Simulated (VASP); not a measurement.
# ScF3 (P4/mmm) in VASP: single point with LDA

Aim: the single point of ScF3 with LDA.

Program: VASP 6.6.1. These are calculated values, not measurements. Logs are shortened: lines on timing, memory, paths and dates and some standing lists are left out, and cuts for length are marked.

### 1 The cell of the first run

It takes space group P4/mmm (No. 123, tetragonal). Conventional cell: a = 3.970 Å, b = 3.970 Å, c = 3.990 Å, α = 90.00°, β = 90.00°, γ = 90.00°. Around Sc (site symmetry 4/mmm) lie 6 F at 1.99 to 2.00 Å. F (site symmetry mmm) has 2 Sc at 1.99 Å as nearest neighbours. F (site symmetry 4/mmm) has 2 Sc at 2.00 Å as nearest neighbours.

### 2 Single point, LDA (strain zz of +0.005)

INCAR

```
SYSTEM = ScF3
PREC = Accurate ; ENCUT = 520
EDIFF = 1E-6 ; ISMEAR = 0
SIGMA = 0.01 ; LREAL = .FALSE.
LASPH = .TRUE. ; NELM = 100
ALGO = Normal ; ISIF = 2
LWAVE = .FALSE. ; LCHARG = .TRUE.
GGA = CA ; LELF = .TRUE.
LVHAR = .TRUE. ; NBANDS = 24
```

KPOINTS

```
regular mesh
0
G
  4 4 4
  0 0 0
```

POSCAR

```
ScF3
1.0
    3.9702880200      0.0000000000      0.0000000000
    0.0000000000      3.9702880200      0.0000000000
    0.0000000000      0.0000000000      3.9901394601
Sc F
1 3
Direct
    0.0000000000      0.0000000000      0.0000000000
    0.5000000000      0.0000000000      0.0000000000
    0.0000000000      0.5000000000      0.0000000000
    0.0000000000      0.0000000000      0.5000000000
```

Potentials or basis: VASP PAW LDA potentials, release 64 (Sc_sv, F).

Launch:

```sh
cat potpaw_LDA.64/Sc_sv/POTCAR potpaw_LDA.64/F/POTCAR > POTCAR
mpirun -np 1 vasp_std > vasp.out
```

OUTCAR:

```text
SYSTEM = ScF3
   PREC = Accurate
   ENCUT = 520
   EDIFF = 1E-6
   ISMEAR = 0
   LREAL = .FALSE.
   LASPH = .TRUE.
   NELM = 100
   ISIF = 2
   GGA = CA

 ion  position               nearest neighbor table
   1  0.000  0.000  0.000-   2 1.99   3 1.99   3 1.99   2 1.99   4 2.00   4 2.00
   2  0.500  0.000  0.000-   1 1.99   1 1.99
   3  0.000  0.500  0.000-   1 1.99   1 1.99
   4  0.000  0.000  0.500-   1 2.00   1 2.00

  LATTYP: Found a simple tetragonal cell.
 ALAT       =     3.9702880200
 C/A-ratio  =     1.0050000000

  Lattice vectors:

 A1 = (   3.9702880200,   0.0000000000,   0.0000000000)
 A2 = (   0.0000000000,   3.9702880200,   0.0000000000)
 A3 = (   0.0000000000,   0.0000000000,   3.9901394601)

Analysis of symmetry for initial positions (statically):
=====================================================================
 Subroutine PRICEL returns:
 Original cell was already a primitive cell.

 Routine SETGRP: Setting up the symmetry group for a
 simple tetragonal supercell.

 Subroutine GETGRP returns: Found 16 space group operations
 (whereof 16 operations were pure point group operations)
 out of a pool of 16 trial point group operations.

The static configuration has the point symmetry D_4h.

Analysis of symmetry for dynamics (positions and initial velocities):
=====================================================================
 Subroutine PRICEL returns:
 Original cell was already a primitive cell.

 Routine SETGRP: Setting up the symmetry group for a
 simple tetragonal supercell.

 Subroutine GETGRP returns: Found 16 space group operations
 (whereof 16 operations were pure point group operations)
 out of a pool of 16 trial point group operations.

The dynamic configuration has the point symmetry D_4h.

 Subroutine INISYM returns: Found 16 space group operations
 (whereof 16 operations are pure point group operations),
 and found     1 'primitive' translations

----------------------------------------------------------------------------------------

                                     Primitive cell

  volume of cell :      62.8973

  direct lattice vectors                    reciprocal lattice vectors
     3.970288020  0.000000000  0.000000000     0.251870896  0.000000000  0.000000000
     0.000000000  3.970288020  0.000000000     0.000000000  0.251870896  0.000000000
     0.000000000  0.000000000  3.990139460     0.000000000  0.000000000  0.250617807

  length of vectors
     3.970288020  3.970288020  3.990139460     0.251870896  0.251870896  0.250617807

[... 80 lines left out ...]
   NSW    =      0    number of steps for IOM
   IBRION =     -1    ionic relax: 0-MD 1-quasi-New 2-CG
   NFREE  =      0    steps in history (QN), initial steepest desc. (CG)
   ISIF   =      2    stress and relaxation
   ISYM   =      2    0-nonsym 1-usesym 2-fastsym
   POTIM  = 0.5000    time-step for ionic-motion
   TEBEG  =    0.0;   TEEND  =   0.0 temperature during run
   PSTRESS=    0.0 pullay stress
   NELECT =      32.0000    total number of electrons
   NUPDOWN=      -1.0000    fix difference up-down
   EMIN   =  10.00;   EMAX   =-10.00  energy-range for DOS
   EFERMI =   0.00;   METHOD = LEGACY
   ISMEAR =     0;   SIGMA  =   0.01  broadening in eV -4-tet -1-fermi 0-gaus
   EFERMI_NEDOS =   21; number of points for ismear=-14 and -15
   IALGO  =     38    algorithm
   IMIX   =      4    mixing-type and parameters
     AMIX     =   0.40;   BMIX     =  1.00
     AMIX_MAG =   1.60;   BMIX_MAG =  1.00
  volume/ion in A,a.u.               =      15.72       106.11
  Fermi-wavevector in a.u.,A,eV,Ry     =   1.306915  2.469712 23.239128  1.708028
  Thomas-Fermi vector in A             =   2.437685
   LORBIT       =      0    0 simple, 1 ext, 2 COOP (PROOUT), +10 PAW based schemes
   GGA     = CA    functional components
   LHFCALC =     F    Hartree Fock is set to
   AEXX    =    0.0000 exact exchange contribution
   IVDW    =     0    specifies the selected vdW correction
   LEPSILON=     F    determine dielectric tensor
   LRPA    =     F    only Hartree local field effects (RPA)
 non-spin polarized calculation
 Gauss-broadening in eV      SIGMA  =   0.01
  energy-cutoff  :      520.00
  volume of cell :       62.90
 maximum number of plane-waves:      1743
 NGX is ok and might be reduce to    30
   NGX = 15   NGY = 15   NGZ = 15

 number of electron      31.9999969 magnetization

 Free energy of the ion-electron system (eV)
  ---------------------------------------------------
  ext. energy  EPLUGINS =         0.00000000
  ---------------------------------------------------
  free energy    TOTEN  =       -29.58386763 eV

  energy without entropy =      -29.58386763  energy(sigma->0) =      -29.58386763

 E-fermi :  -3.6106     XC(G=0):  -8.9928

 val. band max:       -3.7299984865   @ k =   0.5000   0.5000   0.5000
 cond. band min:       2.5764141214   @ k =   0.0000   0.0000   0.0000
 fundamental gap:      6.3064126079
 Fermi energy:        -3.6106392063

 k-point     1 :       0.0000    0.0000    0.0000
  band No.  band energies     occupation
      1     -48.8389      2.00000
      2     -27.9082      2.00000
      3     -27.9082      2.00000
      4     -27.8936      2.00000
      5     -23.4545      2.00000
      6     -23.1905      2.00000
[... 475 lines left out ...]
     23      11.4258      0.00000
     24      11.4531      0.00000

------------------------ aborting loop because EDIFF is reached ----------------------------------------

  FORCE on cell =-STRESS in cart. coord.  units (eV):
  Direction    XX          YY          ZZ          XY          YZ          ZX
  --------------------------------------------------------------------------------------
  -------------------------------------------------------------------------------------
  Total        0.3423717      0.3423717     -0.1762571      0.0000000      0.0000000      0.0000000
  in kB        8.7212013      8.7212013     -4.4897805      0.0000000      0.0000000      0.0000000
  external PRESSURE =       4.3175407 kB  Pullay stress =       0.0000000 kB

 VOLUME and BASIS-vectors are now :
 -----------------------------------------------------------------------------
  energy-cutoff  :      520.00
  volume of cell :       62.90
      direct lattice vectors                 reciprocal lattice vectors
     3.970288020  0.000000000  0.000000000     0.251870896  0.000000000  0.000000000
     0.000000000  3.970288020  0.000000000     0.000000000  0.251870896  0.000000000
     0.000000000  0.000000000  3.990139460     0.000000000  0.000000000  0.250617807

 POSITION                                       TOTAL-FORCE (eV/Angst)
 -----------------------------------------------------------------------------------
      0.00000      0.00000      0.00000         0.000000      0.000000      0.000000
      1.98514      0.00000      0.00000         0.000000      0.000000      0.000000
      0.00000      1.98514      0.00000         0.000000      0.000000      0.000000
      0.00000      0.00000      1.99507         0.000000      0.000000      0.000000
 -----------------------------------------------------------------------------------
    total drift:                                0.000000      0.000000      0.000000

  FREE ENERGIE OF THE ION-ELECTRON SYSTEM (eV)
  ---------------------------------------------------
  free  energy   TOTEN  =       -29.5838676319 eV

  energy  without entropy=      -29.5838676319  energy(sigma->0) =      -29.58386763
```

OSZICAR:

```text
N       E                     dE             d eps       ncg     rms          rms(c)
DAV:   1     0.391380856118E+03    0.39138E+03   -0.15282E+04   872   0.139E+03
DAV:   2    -0.202892118913E+01   -0.39341E+03   -0.36911E+03  1176   0.435E+02
DAV:   3    -0.336092980032E+02   -0.31580E+02   -0.31323E+02  1280   0.150E+02
DAV:   4    -0.339627232704E+02   -0.35343E+00   -0.35318E+00   992   0.146E+01
DAV:   5    -0.339728167505E+02   -0.10093E-01   -0.10093E-01  1264   0.270E+00    0.170E+01
DAV:   6    -0.297476371058E+02    0.42252E+01   -0.12185E+01  1280   0.470E+01    0.783E+00
DAV:   7    -0.296439119274E+02    0.10373E+00   -0.73421E-01  1072   0.628E+00    0.450E+00
DAV:   8    -0.295911517271E+02    0.52760E-01   -0.23748E-01  1320   0.531E+00    0.774E-01
DAV:   9    -0.295945716829E+02   -0.34200E-02   -0.16107E-01  1008   0.283E+00    0.105E+00
DAV:  10    -0.295839556572E+02    0.10616E-01   -0.58380E-02  1192   0.209E+00    0.141E-01
DAV:  11    -0.295839982057E+02   -0.42549E-04   -0.28366E-03  1168   0.781E-01    0.111E-01
DAV:  12    -0.295838644338E+02    0.13377E-03   -0.30382E-04  1168   0.337E-01    0.163E-02
DAV:  13    -0.295838693305E+02   -0.48967E-05   -0.26631E-05  1160   0.443E-02    0.145E-02
DAV:  14    -0.295838678327E+02    0.14978E-05   -0.15760E-05  1208   0.327E-02    0.395E-03
DAV:  15    -0.295838676319E+02    0.20074E-06   -0.49479E-07   568   0.862E-03
   1 F= -.29583868E+02 E0= -.29583868E+02  d E =-.237197E-65
```

stdout:

```text
POSCAR found type information on POSCAR ScF
 POSCAR found :  2 types and       4 ions
 scaLAPACK will be used
 LDA part: xc-table for (Slater(with rela. corr.)+CA(PZ))
 , standard interpolation
 POSCAR, INCAR and KPOINTS ok, starting setup
 FFT: planning ... GRIDC
 FFT: planning ... GRID_SOFT
 FFT: planning ... GRID
 WAVECAR not read
 entering main loop
```

Wall time 17 s (1 thread of Intel Xeon Platinum 8488C (Sapphire Rapids), shared host); peak memory 0.15 GiB.

Results:

```yaml
Free_energy: -29.5839 eV
Pressure: 0.4 GPa
Band_gap_on_the_k_mesh: 6.31 eV, indirect (least direct gap 6.84 eV)
```

Levels at points of the mesh, in eV from the valence-band top:
```
           k point  band 12  band 13  band 14  band 15  band 16  band 17  band 18  band 19  band 20  band 21
(0.00, 0.00, 0.00)    -0.62    -0.62    -0.54    -0.53    -0.53     6.31     6.31     6.31     7.66     8.18
(0.50, 0.00, 0.00)    -1.27    -1.26    -0.74    -0.57    -0.53     6.35     7.29     7.29     8.21     9.43
(0.50, 0.50, 0.00)    -1.24    -1.24    -0.97    -0.97    -0.03     7.33     7.33     8.02     8.88    11.14
(0.00, 0.00, 0.50)    -1.18    -1.18    -0.77    -0.58    -0.58     6.35     7.26     7.26     8.24     9.43
(0.50, 0.00, 0.50)    -1.24    -1.16    -1.04    -1.03    -0.01     7.31     7.33     8.00     8.92    11.09
(0.50, 0.50, 0.50)    -2.40    -2.40    -0.02     0.00     0.00     8.05     8.05     8.07    11.08    11.14
```

A k mesh can miss the band edges.
